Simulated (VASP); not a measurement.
# Ta3Sb (Pm-3n) in VASP: a series of runs, part 2 of 2

VASP 6.6.1. Earlier steps stand in the parts before.

## Step 4: Single point, r2SCAN

This run uses another cell than the first one, of 19.70 Å³/atom.

The input, POSCAR:

```
Ta3Sb
1.0
    5.4018140156      0.0000000000      0.0000000000
    0.0000000000      5.4018140156      0.0000000000
    0.0000000000      0.0000000000      5.4018140156
Ta Sb
6 2
Direct
    0.2500000000      0.0000000000      0.5000000000
    0.5000000000      0.7500000000      0.0000000000
    0.7500000000      0.0000000000      0.5000000000
    0.5000000000      0.2500000000      0.0000000000
    0.0000000000      0.5000000000      0.7500000000
    0.0000000000      0.5000000000      0.2500000000
    0.0000000000      0.0000000000      0.0000000000
    0.5000000000      0.5000000000      0.5000000000
```

The input, INCAR.step1:

```
ALGO     = Normal         # electronic algorithm
EDIFF    = 1E-4           # SCF threshold, eV
ENCUT    = 520            # plane-wave cutoff, eV
GGA      = PE             # functional
ISMEAR   = -1             # smearing method
LASPH    = True           # aspherical terms in the spheres
LCHARG   = False          # write CHGCAR
LREAL    = False          # projectors in reciprocal space
LWAVE    = True           # write WAVECAR
NBANDS   = 48             # bands
NELM     = 80             # most SCF steps
PREC     = Accurate       # precision mode
SIGMA    = 0.1            # smearing width, eV
```

The input, INCAR.step2:

```
ALGO     = Normal         # electronic algorithm
EDIFF    = 1E-6           # SCF threshold, eV
ENCUT    = 520            # plane-wave cutoff, eV
ISIF     = 2              # what is computed and relaxed
ISMEAR   = -1             # smearing method
ISTART   = 1            
LASPH    = True           # aspherical terms in the spheres
LCHARG   = True           # write CHGCAR
LELF     = True           # ELF
LMIXTAU  = True         
LREAL    = False          # projectors in reciprocal space
LVHAR    = True         
LWAVE    = False          # write WAVECAR
METAGGA  = R2SCAN         # meta-GGA
NBANDS   = 48             # bands
NELM     = 80             # most SCF steps
PREC     = Accurate       # precision mode
SIGMA    = 0.1            # smearing width, eV
```

The input, KPOINTS:

```
k-points
0
Gamma
  5 5 5
```

Potentials or basis: VASP PAW PBE potentials, release 64 (Ta_pv, Sb).

Launch:

```console
$ cat potpaw_PBE.64/Ta_pv/POTCAR potpaw_PBE.64/Sb/POTCAR > POTCAR
$ cp INCAR.step1 INCAR
$ mpirun -np 1 vasp_std > vasp.out
$ cp INCAR.step2 INCAR
$ mpirun -np 1 vasp_std > vasp.out
```

OUTCAR:

```text
EDIFF = 1E-6
   ENCUT = 520
   ISIF = 2
   ISMEAR = -1
   ISTART = 1
   LASPH = True
   LREAL = False
   METAGGA = R2SCAN
   NELM = 80
   PREC = Accurate

 ion  position               nearest neighbor table
   1  0.250  0.000  0.500-   3 2.70   3 2.70   8 3.02   7 3.02   8 3.02   7 3.02   4 3.31   2 3.31
                             4 3.31   5 3.31   5 3.31   6 3.31   6 3.31   2 3.31
   2  0.500  0.750  0.000-   4 2.70   4 2.70   8 3.02   8 3.02   7 3.02   7 3.02   1 3.31   1 3.31
                             3 3.31   5 3.31   6 3.31   5 3.31   6 3.31   3 3.31
   3  0.750  0.000  0.500-   1 2.70   1 2.70   8 3.02   7 3.02   8 3.02   7 3.02   4 3.31   2 3.31
                             4 3.31   5 3.31   5 3.31   6 3.31   6 3.31   2 3.31
   4  0.500  0.250  0.000-   2 2.70   2 2.70   8 3.02   8 3.02   7 3.02   7 3.02   3 3.31   1 3.31
                             3 3.31   5 3.31   6 3.31   5 3.31   6 3.31   1 3.31
   5  0.000  0.500  0.750-   6 2.70   6 2.70   8 3.02   7 3.02   7 3.02   8 3.02   3 3.31   4 3.31
                             1 3.31   3 3.31   1 3.31   2 3.31   4 3.31   2 3.31
   6  0.000  0.500  0.250-   5 2.70   5 2.70   8 3.02   7 3.02   7 3.02   8 3.02   3 3.31   4 3.31
                             1 3.31   3 3.31   1 3.31   2 3.31   4 3.31   2 3.31
   7  0.000  0.000  0.000-   1 3.02   2 3.02   3 3.02   4 3.02   5 3.02   6 3.02   1 3.02   3 3.02
                             5 3.02   6 3.02   2 3.02   4 3.02
   8  0.500  0.500  0.500-   1 3.02   2 3.02   3 3.02   4 3.02   5 3.02   6 3.02   2 3.02   4 3.02
                             1 3.02   3 3.02   5 3.02   6 3.02

  LATTYP: Found a simple cubic cell.
 ALAT       =     5.4018140156

  Lattice vectors:

 A1 = (   5.4018140156,   0.0000000000,   0.0000000000)
 A2 = (   0.0000000000,   5.4018140156,   0.0000000000)
 A3 = (   0.0000000000,   0.0000000000,   5.4018140156)

Analysis of symmetry for initial positions (statically):
=====================================================================
 Subroutine PRICEL returns:
 Original cell was already a primitive cell.

 Routine SETGRP: Setting up the symmetry group for a
 simple cubic supercell.

 Subroutine GETGRP returns: Found 48 space group operations
 (whereof 24 operations were pure point group operations)
 out of a pool of 48 trial point group operations.

The static configuration has the point symmetry T_h .
 The point group associated with its full space group is O_h .

Analysis of symmetry for dynamics (positions and initial velocities):
=====================================================================
 Subroutine PRICEL returns:
 Original cell was already a primitive cell.

 Routine SETGRP: Setting up the symmetry group for a
 simple cubic supercell.

 Subroutine GETGRP returns: Found 48 space group operations
 (whereof 24 operations were pure point group operations)
 out of a pool of 48 trial point group operations.

The dynamic configuration has the point symmetry T_h .
 The point group associated with its full space group is O_h .

 Subroutine INISYM returns: Found 48 space group operations
 (whereof 24 operations are pure point group operations),
 and found     1 'primitive' translations

----------------------------------------------------------------------------------------

                                     Primitive cell

  volume of cell :     157.6227

  direct lattice vectors                    reciprocal lattice vectors
     5.401814016  0.000000000  0.000000000     0.185122997  0.000000000  0.000000000
     0.000000000  5.401814016  0.000000000     0.000000000  0.185122997  0.000000000
     0.000000000  0.000000000  5.401814016     0.000000000  0.000000000  0.185122997

  length of vectors
[... 65 lines left out ...]
   dimension x,y,z NGXF=    80 NGYF=   80 NGZF=   80
   ions per type =               6   2
   NGX,Y,Z   is equivalent  to a cutoff of  12.31, 12.31, 12.31 a.u.
   NGXF,Y,Z  is equivalent  to a cutoff of  24.62, 24.62, 24.62 a.u.
 SYSTEM =  unknown system
   PREC   = accura    normal or accurate (medium, high low for compatibility)
   ISTART =      1    job   : 0-new  1-cont  2-samecut
   ICHARG =      0    charge: 1-file 2-atom 10-const
   ISPIN  =      1    spin polarized calculation?
   LNONCOLLINEAR =      F non collinear calculations
   LSORBIT =      F    spin-orbit coupling
   LASPH  =      T    aspherical Exc in radial PAW
   ENCUT  =  520.0 eV  38.22 Ry    6.18 a.u.  10.04 10.04 10.04*2*pi/ulx,y,z
   NELM   =     80;   NELMIN=  2; NELMDL=  0     # of ELM steps
   EDIFF  = 0.1E-05   stopping-criterion for ELM
   LREAL  =      F    real-space projection
   EDIFFG = 0.1E-04   stopping-criterion for IOM
   NSW    =      0    number of steps for IOM
   IBRION =     -1    ionic relax: 0-MD 1-quasi-New 2-CG
   NFREE  =      0    steps in history (QN), initial steepest desc. (CG)
   ISIF   =      2    stress and relaxation
   ISYM   =      2    0-nonsym 1-usesym 2-fastsym
   POTIM  = 0.5000    time-step for ionic-motion
   TEBEG  =    0.0;   TEEND  =   0.0 temperature during run
   PSTRESS=    0.0 pullay stress
   NELECT =      76.0000    total number of electrons
   NUPDOWN=      -1.0000    fix difference up-down
   EMIN   =  10.00;   EMAX   =-10.00  energy-range for DOS
   EFERMI =   0.00;   METHOD = LEGACY
   ISMEAR =    -1;   SIGMA  =   0.10  broadening in eV -4-tet -1-fermi 0-gaus
   EFERMI_NEDOS =   21; number of points for ismear=-14 and -15
   IALGO  =     38    algorithm
   IMIX   =      4    mixing-type and parameters
     AMIX     =   0.40;   BMIX     =  1.00
     AMIX_MAG =   1.60;   BMIX_MAG =  1.00
  volume/ion in A,a.u.               =      19.70       132.96
  Fermi-wavevector in a.u.,A,eV,Ry     =   1.283728  2.425894 22.421830  1.647958
  Thomas-Fermi vector in A             =   2.415964
   LORBIT       =      0    0 simple, 1 ext, 2 COOP (PROOUT), +10 PAW based schemes
   METAGGA = R2SCAN    functional components
   LHFCALC =     F    Hartree Fock is set to
   AEXX    =    0.0000 exact exchange contribution
   IVDW    =     0    specifies the selected vdW correction
   LEPSILON=     F    determine dielectric tensor
   LRPA    =     F    only Hartree local field effects (RPA)
 non-spin polarized calculation
  energy-cutoff  :      520.00
  volume of cell :      157.62
 maximum number of plane-waves:      4252
   NGX = 21   NGY = 21   NGZ = 21

 number of electron      76.0000007 magnetization

 Free energy of the ion-electron system (eV)
  ---------------------------------------------------
  ext. energy  EPLUGINS =         0.00000000
  ---------------------------------------------------
  free energy    TOTEN  =      -343.73511395 eV

  energy without entropy =     -343.62632942  energy(sigma->0) =     -343.68072169

 E-fermi :   7.1092     XC(G=0): -13.0159

 val. band max:        7.0640989621   @ k =   0.4000   0.4000   0.0000
 cond. band min:       7.1291001402   @ k =   0.4000   0.4000   0.4000
 fundamental gap:      0.0650011781
 Fermi energy:         7.1092146065

 k-point     1 :       0.0000    0.0000    0.0000
  band No.  band energies     occupation
      1     -29.1068      2.00000
      2     -29.1068      2.00000
      3     -29.0038      2.00000
      4     -28.6910      2.00000
      5     -28.6910      2.00000
      6     -28.6910      2.00000
[... 499 lines left out ...]
     47      10.0898      0.00000
     48      10.2187      0.00000

------------------------ aborting loop because EDIFF is reached ----------------------------------------

  FORCE on cell =-STRESS in cart. coord.  units (eV):
  Direction    XX          YY          ZZ          XY          YZ          ZX
  --------------------------------------------------------------------------------------
  -------------------------------------------------------------------------------------
  Total      -11.8191376    -11.8191376    -11.8191376      0.0000000      0.0000000      0.0000000
  in kB     -120.1371956   -120.1371956   -120.1371956      0.0000000      0.0000000      0.0000000
  external PRESSURE =    -120.1371956 kB  Pullay stress =       0.0000000 kB

 VOLUME and BASIS-vectors are now :
 -----------------------------------------------------------------------------
  energy-cutoff  :      520.00
  volume of cell :      157.62
      direct lattice vectors                 reciprocal lattice vectors
     5.401814016  0.000000000  0.000000000     0.185122997  0.000000000  0.000000000
     0.000000000  5.401814016  0.000000000     0.000000000  0.185122997  0.000000000
     0.000000000  0.000000000  5.401814016     0.000000000  0.000000000  0.185122997

 POSITION                                       TOTAL-FORCE (eV/Angst)
 -----------------------------------------------------------------------------------
      1.35045      0.00000      2.70091         0.000000      0.000000     -0.000000
      2.70091      4.05136      0.00000         0.000000     -0.000000     -0.000000
      4.05136      0.00000      2.70091        -0.000000      0.000000      0.000000
      2.70091      1.35045      0.00000         0.000000     -0.000000      0.000000
      0.00000      2.70091      4.05136        -0.000000     -0.000000     -0.000000
      0.00000      2.70091      1.35045         0.000000      0.000000      0.000000
      0.00000      0.00000      0.00000        -0.000000     -0.000000      0.000000
      2.70091      2.70091      2.70091        -0.000000     -0.000000      0.000000
 -----------------------------------------------------------------------------------
    total drift:                               -0.000000     -0.000000      0.000000

  FREE ENERGIE OF THE ION-ELECTRON SYSTEM (eV)
  ---------------------------------------------------
  free  energy   TOTEN  =      -343.7351139504 eV

  energy  without entropy=     -343.6263294216  energy(sigma->0) =     -343.68072169
```

Wall time 4.1 min (1 thread of Oxide Virtual Turin-like, shared host); peak memory 0.24 GiB.

What came out:

* Free energy: -343.7351 eV
* Pressure: -12.0 GPa
* Band gap on the k mesh: zero (bands 38 and 39 overlap by 0.02 eV)

Levels at points of the mesh, in eV from the Fermi level:
| k point | band 34 | band 35 | band 36 | band 37 | band 38 | band 39 | band 40 | band 41 | band 42 | band 43 |
| --- | --- | --- | --- | --- | --- | --- | --- | --- | --- | --- |
| (0.00, 0.00, 0.00) | -1.14 | -1.14 | -1.14 | -0.38 | -0.38 | -0.07 | 2.57 | 2.57 | 2.69 | 2.69 |

Caveat: the cell stands under tension; the PAW data sets were made with another functional, which shifts forces and pressure a little; spin-orbit coupling is left out, which moves the levels of the heavy elements.

## Step 5: Summary

| cell | gap on the mesh (eV) | pressure (GPa) |
| --- | --- | --- |
| a = 5.311 Å, 8 atoms | 0.01 | -3.7 |
| a = 5.357 Å, 8 atoms | 0.04 | -8.2 |
| a = 5.402 Å, 8 atoms | none | -12.0 |

Alike in all rows: task single point; level r2SCAN; potentials or basis VASP PAW PBE potentials, release 64 (Ta_pv, Sb); no spin polarisation; k mesh 5 × 5 × 5; cutoff (eV) 520; smearing fermi-dirac 0.1 eV.

Caveats: the cell stands under tension; the PAW data sets were made with another functional, which shifts forces and pressure a little; spin-orbit coupling is left out, which moves the levels of the heavy elements; an odd mesh through Γ misses points on the zone boundary, where band edges can lie (at least some runs); the smearing spreads over this small gap (at least some runs).

Total energies depend on the potentials used, so only differences within one code and one set of settings carry meaning.

The gap in the log of VASP goes by the Fermi energy; the results here count the filled bands.